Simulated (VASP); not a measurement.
# PIr2 (Fm-3m) in VASP: further runs

Runs on PIr2. Level: r2SCAN. Tasks: single point.

All numbers are computed with VASP 6.6.1; they aren't measurements. Logs are shortened: lines on timing, memory, paths and dates and some standing lists are left out, and cuts for length are marked.

## (1) Starting point

It takes space group Fm-3m (No. 225, cubic). The conventional cell has a = 5.603 Å, b = 5.603 Å, c = 5.603 Å, α = 90.00°, β = 90.00°, γ = 90.00°. Around P (site symmetry m-3m) lie 8 Ir at 2.43 Å. Ir (site symmetry -43m) has 4 P at 2.43 Å as nearest neighbours.

## (2) Single point, r2SCAN

POSCAR reads:

```
PIr2
1.0
    0.0000000000      2.8013123796      2.8013123796
    2.8013123796      0.0000000000      2.8013123796
    2.8013123796      2.8013123796      0.0000000000
P Ir
1 2
Direct
    0.0000000000      0.0000000000      0.0000000000
    0.2500000000      0.2500000000      0.2500000000
    0.7500000000      0.7500000000      0.7500000000
```

INCAR.step1 reads:

```
SYSTEM = PIr2
PREC = Accurate
ENCUT = 520
ISMEAR = 0
SIGMA = 0.1
LREAL = .FALSE.
LASPH = .TRUE.
NELM = 100
NBANDS = 18
GGA = PE
ALGO = Normal
EDIFF = 1E-4
LWAVE = .TRUE.
LCHARG = .FALSE.
```

INCAR.step2 reads:

```
SYSTEM = PIr2
PREC = Accurate
ENCUT = 520
EDIFF = 1E-6
ISMEAR = 0
SIGMA = 0.1
LREAL = .FALSE.
LASPH = .TRUE.
NELM = 100
ALGO = Normal
ISIF = 2
LWAVE = .FALSE.
LCHARG = .FALSE.
METAGGA = R2SCAN
LMIXTAU = .TRUE.
NBANDS = 18
ISTART = 1
```

KPOINTS reads:

```
regular mesh
0
G
  14 14 14
  0 0 0
```

Potentials or basis: VASP PAW PBE potentials, release 64 (P, Ir).

The run is started by

```bash
cat potpaw_PBE.64/P/POTCAR potpaw_PBE.64/Ir/POTCAR > POTCAR
cp INCAR.step1 INCAR
mpirun -np 1 vasp_std > vasp.out
cp INCAR.step2 INCAR
mpirun -np 1 vasp_std > vasp.out
```

OUTCAR:

```text
SYSTEM = PIr2
   PREC = Accurate
   ENCUT = 520
   EDIFF = 1E-6
   ISMEAR = 0
   LREAL = .FALSE.
   LASPH = .TRUE.
   NELM = 100
   ISIF = 2
   METAGGA = R2SCAN
   ISTART = 1

 ion  position               nearest neighbor table
   1  0.000  0.000  0.000-   3 2.43   3 2.43   3 2.43   2 2.43   2 2.43   2 2.43   3 2.43   2 2.43

   2  0.250  0.250  0.250-   1 2.43   1 2.43   1 2.43   1 2.43   3 2.80   3 2.80   3 2.80   3 2.80
                             3 2.80   3 2.80
   3  0.750  0.750  0.750-   1 2.43   1 2.43   1 2.43   1 2.43   2 2.80   2 2.80   2 2.80   2 2.80
                             2 2.80   2 2.80

  LATTYP: Found a face centered cubic cell.
 ALAT       =     5.6026247592

  Lattice vectors:

 A1 = (   0.0000000000,   2.8013123796,   2.8013123796)
 A2 = (   2.8013123796,   0.0000000000,   2.8013123796)
 A3 = (   2.8013123796,   2.8013123796,   0.0000000000)

Analysis of symmetry for initial positions (statically):
=====================================================================
 Subroutine PRICEL returns:
 Original cell was already a primitive cell.

 Routine SETGRP: Setting up the symmetry group for a
 face centered cubic supercell.

 Subroutine GETGRP returns: Found 48 space group operations
 (whereof 48 operations were pure point group operations)
 out of a pool of 48 trial point group operations.

The static configuration has the point symmetry O_h .

Analysis of symmetry for dynamics (positions and initial velocities):
=====================================================================
 Subroutine PRICEL returns:
 Original cell was already a primitive cell.

 Routine SETGRP: Setting up the symmetry group for a
 face centered cubic supercell.

 Subroutine GETGRP returns: Found 48 space group operations
 (whereof 48 operations were pure point group operations)
 out of a pool of 48 trial point group operations.

The dynamic configuration has the point symmetry O_h .

 Subroutine INISYM returns: Found 48 space group operations
 (whereof 48 operations are pure point group operations),
 and found     1 'primitive' translations

----------------------------------------------------------------------------------------

                                     Primitive cell

[... 89 lines left out ...]
   LASPH  =      T    aspherical Exc in radial PAW
   ENCUT  =  520.0 eV  38.22 Ry    6.18 a.u.   7.37  7.37  7.37*2*pi/ulx,y,z
   NELM   =    100;   NELMIN=  2; NELMDL=  0     # of ELM steps
   EDIFF  = 0.1E-05   stopping-criterion for ELM
   LREAL  =      F    real-space projection
   EDIFFG = 0.1E-04   stopping-criterion for IOM
   NSW    =      0    number of steps for IOM
   IBRION =     -1    ionic relax: 0-MD 1-quasi-New 2-CG
   NFREE  =      0    steps in history (QN), initial steepest desc. (CG)
   ISIF   =      2    stress and relaxation
   ISYM   =      2    0-nonsym 1-usesym 2-fastsym
   POTIM  = 0.5000    time-step for ionic-motion
   TEBEG  =    0.0;   TEEND  =   0.0 temperature during run
   PSTRESS=    0.0 pullay stress
   NELECT =      23.0000    total number of electrons
   NUPDOWN=      -1.0000    fix difference up-down
   EMIN   =  10.00;   EMAX   =-10.00  energy-range for DOS
   EFERMI =   0.00;   METHOD = LEGACY
   ISMEAR =     0;   SIGMA  =   0.10  broadening in eV -4-tet -1-fermi 0-gaus
   EFERMI_NEDOS =   21; number of points for ismear=-14 and -15
   IALGO  =     38    algorithm
   IMIX   =      4    mixing-type and parameters
     AMIX     =   0.40;   BMIX     =  1.00
     AMIX_MAG =   1.60;   BMIX_MAG =  1.00
  volume/ion in A,a.u.               =      14.66        98.90
  Fermi-wavevector in a.u.,A,eV,Ry     =   1.319105  2.492746 23.674640  1.740037
  Thomas-Fermi vector in A             =   2.449027
   LORBIT       =      0    0 simple, 1 ext, 2 COOP (PROOUT), +10 PAW based schemes
   METAGGA = R2SCAN    functional components
   LHFCALC =     F    Hartree Fock is set to
   AEXX    =    0.0000 exact exchange contribution
   IVDW    =     0    specifies the selected vdW correction
   LEPSILON=     F    determine dielectric tensor
   LRPA    =     F    only Hartree local field effects (RPA)
 non-spin polarized calculation
 Gauss-broadening in eV      SIGMA  =   0.10
  energy-cutoff  :      520.00
  volume of cell :       43.97
 maximum number of plane-waves:      1243
 NGX is ok and might be reduce to    30
   NGX = 15   NGY = 15   NGZ = 15

 number of electron      22.9999998 magnetization

 Free energy of the ion-electron system (eV)
  ---------------------------------------------------
  ext. energy  EPLUGINS =         0.00000000
  ---------------------------------------------------
  free energy    TOTEN  =      -115.10821670 eV

  energy without entropy =     -115.10487967  energy(sigma->0) =     -115.10654819

 E-fermi :   9.2687     XC(G=0): -13.8042

 val. band max:        9.2375487470   @ k =   0.3571   0.1429   0.0000
 cond. band min:       9.2720309178   @ k =   0.5000   0.3571   0.1429
 fundamental gap:      0.0344821708
 Fermi energy:         9.2686944664

 k-point     1 :       0.0000    0.0000    0.0000
  band No.  band energies     occupation
      1      -5.5848      2.00000
      2       1.5929      2.00000
      3       1.5929      2.00000
      4       1.5929      2.00000
      5       3.4207      2.00000
      6       3.4207      2.00000
[... 481 lines left out ...]
      5       3.9409      2.00000
      6       4.3604      2.00000
[... 10 lines left out ...]
     17      16.8918      0.00000
     18      16.9266      0.00000

 [... further k-points ...]

------------------------ aborting loop because EDIFF is reached ----------------------------------------

  FORCE on cell =-STRESS in cart. coord.  units (eV):
  Direction    XX          YY          ZZ          XY          YZ          ZX
  --------------------------------------------------------------------------------------
  -------------------------------------------------------------------------------------
  Total       -1.9008191     -1.9008191     -1.9008191     -0.0000000      0.0000000      0.0000000
  in kB      -69.2686548    -69.2686548    -69.2686548     -0.0000000      0.0000000      0.0000000
  external PRESSURE =     -69.2686548 kB  Pullay stress =       0.0000000 kB

 VOLUME and BASIS-vectors are now :
 -----------------------------------------------------------------------------
  energy-cutoff  :      520.00
  volume of cell :       43.97
      direct lattice vectors                 reciprocal lattice vectors
     0.000000000  2.801312380  2.801312380    -0.178487770  0.178487770  0.178487770
     2.801312380  0.000000000  2.801312380     0.178487770 -0.178487770  0.178487770
     2.801312380  2.801312380  0.000000000     0.178487770  0.178487770 -0.178487770

 POSITION                                       TOTAL-FORCE (eV/Angst)
 -----------------------------------------------------------------------------------
      0.00000      0.00000      0.00000         0.000000      0.000000     -0.000000
      1.40066      1.40066      1.40066         0.000000     -0.000000      0.000000
      4.20197      4.20197      4.20197        -0.000000      0.000000     -0.000000
 -----------------------------------------------------------------------------------
    total drift:                               -0.000000      0.000000      0.000000

  FREE ENERGIE OF THE ION-ELECTRON SYSTEM (eV)
  ---------------------------------------------------
  free  energy   TOTEN  =      -115.1082167049 eV

  energy  without entropy=     -115.1048796740  energy(sigma->0) =     -115.10654819
```

It took 8 min on 1 thread of AMD EPYC 7R43 (Zen 3), shared host; peak memory 0.19 GiB.

Results:

```
Free energy            : -115.1082 eV
Pressure               : -6.9 GPa
Band gap on the k mesh : none (metal or under the smearing width)
```

Caveat: the PAW data sets were made with another functional, which shifts forces and pressure a little.

## (3) Single point, r2SCAN

This run uses another cell than the first one, of 14.23 Å³/atom, 0.971 times its volume.

POSCAR reads:

```
PIr2
1.0
    0.0000000000      2.7738467641      2.7738467641
    2.7738467641      0.0000000000      2.7738467641
    2.7738467641      2.7738467641      0.0000000000
P Ir
1 2
Direct
    0.0000000000      0.0000000000      0.0000000000
    0.2500000000      0.2500000000      0.2500000000
    0.7500000000      0.7500000000      0.7500000000
```

INCAR.step1 reads:

```
SYSTEM = PIr2
ALGO = Normal ; EDIFF = 1E-4
ENCUT = 520 ; GGA = PE
ISMEAR = 0 ; LASPH = .True.
LCHARG = .False. ; LREAL = .False.
LWAVE = .True. ; NBANDS = 18
NELM = 100 ; PREC = Accurate
SIGMA = 0.1
```

INCAR.step2 reads:

```
SYSTEM = PIr2
ALGO = Normal ; EDIFF = 1E-7
ENCUT = 520 ; ISIF = 2
ISMEAR = 0 ; ISTART = 1
LASPH = .True. ; LCHARG = .False.
LMIXTAU = .True. ; LREAL = .False.
LWAVE = .False. ; METAGGA = R2SCAN
NBANDS = 18 ; NELM = 100
PREC = Accurate ; SIGMA = 0.1
```

KPOINTS reads:

```
k-points
0
Gamma
  14 14 14
  0 0 0
```

Potentials or basis: VASP PAW PBE potentials, release 64 (P, Ir).

The run is started by

```bash
cat potpaw_PBE.64/P/POTCAR potpaw_PBE.64/Ir/POTCAR > POTCAR
cp INCAR.step1 INCAR
mpirun -np 1 vasp_std > vasp.out
cp INCAR.step2 INCAR
mpirun -np 1 vasp_std > vasp.out
```

OUTCAR:

```text
SYSTEM = PIr2
   EDIFF = 1E-7
   ENCUT = 520
   ISIF = 2
   ISMEAR = 0
   ISTART = 1
   LASPH = .True.
   LREAL = .False.
   METAGGA = R2SCAN
   NELM = 100
   PREC = Accurate

 ion  position               nearest neighbor table
   1  0.000  0.000  0.000-   3 2.40   3 2.40   3 2.40   2 2.40   3 2.40   2 2.40   2 2.40   2 2.40

   2  0.250  0.250  0.250-   1 2.40   1 2.40   1 2.40   1 2.40   3 2.77   3 2.77   3 2.77   3 2.77
                             3 2.77   3 2.77
   3  0.750  0.750  0.750-   1 2.40   1 2.40   1 2.40   1 2.40   2 2.77   2 2.77   2 2.77   2 2.77
                             2 2.77   2 2.77

  LATTYP: Found a face centered cubic cell.
 ALAT       =     5.5476935282

  Lattice vectors:

 A1 = (   0.0000000000,   2.7738467641,   2.7738467641)
 A2 = (   2.7738467641,   0.0000000000,   2.7738467641)
 A3 = (   2.7738467641,   2.7738467641,   0.0000000000)

Analysis of symmetry for initial positions (statically):
=====================================================================
 Subroutine PRICEL returns:
 Original cell was already a primitive cell.

 Routine SETGRP: Setting up the symmetry group for a
 face centered cubic supercell.
[... 170 lines left out ...]

 E-fermi :   9.7226     XC(G=0): -13.9873

 val. band max:        9.7218089938   @ k =   0.5000   0.3571   0.1429
 cond. band min:       9.7635783320   @ k =  -0.1429   0.0714   0.0000
 fundamental gap:      0.0417693382
 Fermi energy:         9.7226377172

 k-point     1 :       0.0000    0.0000    0.0000
  band No.  band energies     occupation
      1      -5.4057      2.00000
      2       1.7649      2.00000
      3       1.7649      2.00000
      4       1.7649      2.00000
      5       3.6123      2.00000
      6       3.6123      2.00000
[... 481 lines left out ...]
      5       4.1558      2.00000
      6       4.5906      2.00000
[... 10 lines left out ...]
     17      17.5066      0.00000
     18      17.5256      0.00000

 [... further k-points ...]

------------------------ aborting loop because EDIFF is reached ----------------------------------------

  FORCE on cell =-STRESS in cart. coord.  units (eV):
  Direction    XX          YY          ZZ          XY          YZ          ZX
  --------------------------------------------------------------------------------------
  -------------------------------------------------------------------------------------
  Total        0.4199108      0.4199108      0.4199108     -0.0000000      0.0000000      0.0000000
  in kB       15.7612328     15.7612328     15.7612328     -0.0000000      0.0000000      0.0000000
  external PRESSURE =      15.7612328 kB  Pullay stress =       0.0000000 kB

 VOLUME and BASIS-vectors are now :
 -----------------------------------------------------------------------------
  energy-cutoff  :      520.00
  volume of cell :       42.69
      direct lattice vectors                 reciprocal lattice vectors
     0.000000000  2.773846764  2.773846764    -0.180255091  0.180255091  0.180255091
     2.773846764  0.000000000  2.773846764     0.180255091 -0.180255091  0.180255091
     2.773846764  2.773846764  0.000000000     0.180255091  0.180255091 -0.180255091

 POSITION                                       TOTAL-FORCE (eV/Angst)
 -----------------------------------------------------------------------------------
      0.00000      0.00000      0.00000         0.000000      0.000000      0.000000
      1.38692      1.38692      1.38692        -0.000000     -0.000000     -0.000000
      4.16077      4.16077      4.16077         0.000000      0.000000      0.000000
 -----------------------------------------------------------------------------------
    total drift:                               -0.000000      0.000000      0.000000

  FREE ENERGIE OF THE ION-ELECTRON SYSTEM (eV)
  ---------------------------------------------------
  free  energy   TOTEN  =      -115.1302496838 eV

  energy  without entropy=     -115.1271218660  energy(sigma->0) =     -115.12868577
```

OSZICAR.step1:

```text
N       E                     dE             d eps       ncg     rms          rms(c)
DAV:   1     0.187907983514E+03    0.18791E+03   -0.10226E+04  3744   0.119E+03
DAV:   2    -0.155285452658E+02   -0.20344E+03   -0.19195E+03  3746   0.338E+02
DAV:   3    -0.251265156370E+02   -0.95980E+01   -0.93999E+01  4778   0.780E+01
DAV:   4    -0.253242011207E+02   -0.19769E+00   -0.19710E+00  4580   0.108E+01
DAV:   5    -0.253280860903E+02   -0.38850E-02   -0.38840E-02  4720   0.149E+00    0.241E+01
DAV:   6    -0.243746509456E+02    0.95344E+00   -0.25227E+00  4978   0.181E+01    0.935E+00
DAV:   7    -0.243002048191E+02    0.74446E-01   -0.10431E-01  4000   0.254E+00    0.482E+00
DAV:   8    -0.242754822074E+02    0.24723E-01   -0.33074E-02  4082   0.102E+00    0.749E-01
DAV:   9    -0.242747387756E+02    0.74343E-03   -0.25327E-03  4172   0.399E-01    0.396E-01
DAV:  10    -0.242747203562E+02    0.18419E-04   -0.52326E-04  4448   0.207E-01
   1 F= -.24274720E+02 E0= -.24273059E+02  d E =-.332311E-02
```

Run time: 3 min. Hardware: 1 thread of Intel Xeon 6975P-C (Granite Rapids), shared host; peak memory 0.22 GiB.

What came out:

| Quantity | Value |
| --- | --- |
| Free energy | -115.1302 eV |
| Pressure | 1.6 GPa |
| Band gap on the k mesh | none (metal or under the smearing width) |

Levels at points of the mesh, in eV from the Fermi level:
```
           k point  band 9  band 10  band 11  band 12  band 13  band 14  band 15  band 16
(0.00, 0.00, 0.00)   -0.66     0.82     1.71     1.71     4.63     4.63     4.63     5.19
(0.50, 0.00, 0.00)   -2.95    -2.68    -2.68    -2.60     4.05     4.55     4.55     8.53
(0.50, 0.50, 0.00)   -2.60    -0.90    -0.90    -0.16     1.56     1.83     5.71     6.91
```

Caveat: the PAW data sets were made with another functional, which shifts forces and pressure a little.

[end of part 1 of 2]
